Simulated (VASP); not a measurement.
Input of a VASP 6.6.1 run:

The input INCAR:

```
  PREC = Accurate
  ENCUT = 520
  EDIFF = 1E-6
  ISMEAR = -1
  SIGMA = 0.15
  LREAL = False
  LASPH = True
  NELM = 100
  ALGO = Fast
  ISIF = 2
  LWAVE = False
  LCHARG = False
  GGA = PS
  NBANDS = 18
```

KPOINTS

```
Automatic mesh
0
Gamma
  14 14 12
```

File POSCAR:

```
HgPd
1.0
    3.0240450359      0.0000000000      0.0000000000
    0.0000000000      3.0240450359      0.0000000000
    0.0000000000      0.0000000000      3.7097584722
Hg Pd
1 1
Direct
    0.0000000000      0.0000000000      0.0000000000
    0.5000000000      0.5000000000      0.5000000000
```

Potentials or basis: VASP PAW PBE potentials, release 64 (Hg, Pd).

The run is started by

```console
$ cat potpaw_PBE.64/Hg/POTCAR potpaw_PBE.64/Pd/POTCAR > POTCAR
$ mpirun -np 1 vasp_std > vasp.out
```

(1) Predict the pressure.

(2) Estimate the band gap on the k mesh.

Answers

(1) 1.0 GPa.

(2) none (metal or under the smearing width).

Caveat: the PAW data sets were made with another functional, which shifts forces and pressure a little.

Cost: the PBEsol single point behind this (2 atoms in its input) took 3.1 min on one MPI rank of AMD EPYC 7571. The host was shared, so the time is rough.
